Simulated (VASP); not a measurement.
Crystal: SbAs.

```
CELL_PARAMETERS angstrom
2.01275 1.16206 3.61233
-2.01275 1.16206 3.61233
0.00000 -2.32412 3.61233
ATOMIC_POSITIONS crystal
Sb 0.50000 0.50000 0.50000
As 0.00000 0.00000 0.00000
```

Measurements of this composition are mostly on another form, of space group No. 160.

```yaml
Program: VASP 6.6.1
Task: relaxation of cell and atoms
Functional: PBE
Potentials_or_basis: VASP PAW PBE potentials, release 64 (Sb, As)
Cutoff: 520 eV
k_mesh: 8 × 8 × 8
Occupations: gaussian, width 0.1 eV
Spin: no spin polarisation
```

At the start: pressure -1.3 GPa; volume 25.35 Å³/atom.

Where does the relaxation end?

Over 8 steps the energy falls by 19.0 meV/atom and the volume is 24.97 Å³/atom (-1.5 %); space group Fm-3m (No. 225, to 0.05 Å).

The path:
| step | energy change (eV) | largest force (eV/Å) | pressure (GPa) | volume (Å³) |
| --- | --- | --- | --- | --- |
| 1 | 0.0000 | 0.0000 | -1.27 | 50.69 |
| 2 | -0.0208 | 0.0000 | 0.89 | 49.22 |
| 3 | -0.0216 | 0.0000 | 1.40 | 48.91 |
| 4 | -0.0360 | 0.0000 | 0.44 | 49.63 |
| 5 | -0.0379 | 0.0000 | 0.02 | 49.96 |
| 6 | -0.0380 | 0.0000 | -0.09 | 50.04 |
| 7 | -0.0380 | 0.0000 | -0.12 | 50.06 |
| 8 | -0.0381 | 0.0000 | 0.04 | 49.95 |

Final structure:
```
CELL_PARAMETERS angstrom
2.06575 1.19266 3.37874
-2.06575 1.19266 3.37874
0.00000 -2.38532 3.37874
ATOMIC_POSITIONS crystal
Sb 0.50000 0.50000 0.50000
As 0.00000 0.00000 0.00000
```

Cost: the PBE cell relaxation behind this (2 atoms in its input) took 58 s on one MPI rank of AMD EPYC 9R14 (Zen 4). The command was `mpirun -np 1 vasp_std > vasp.out`. The host was shared with other jobs, which can slow a run.
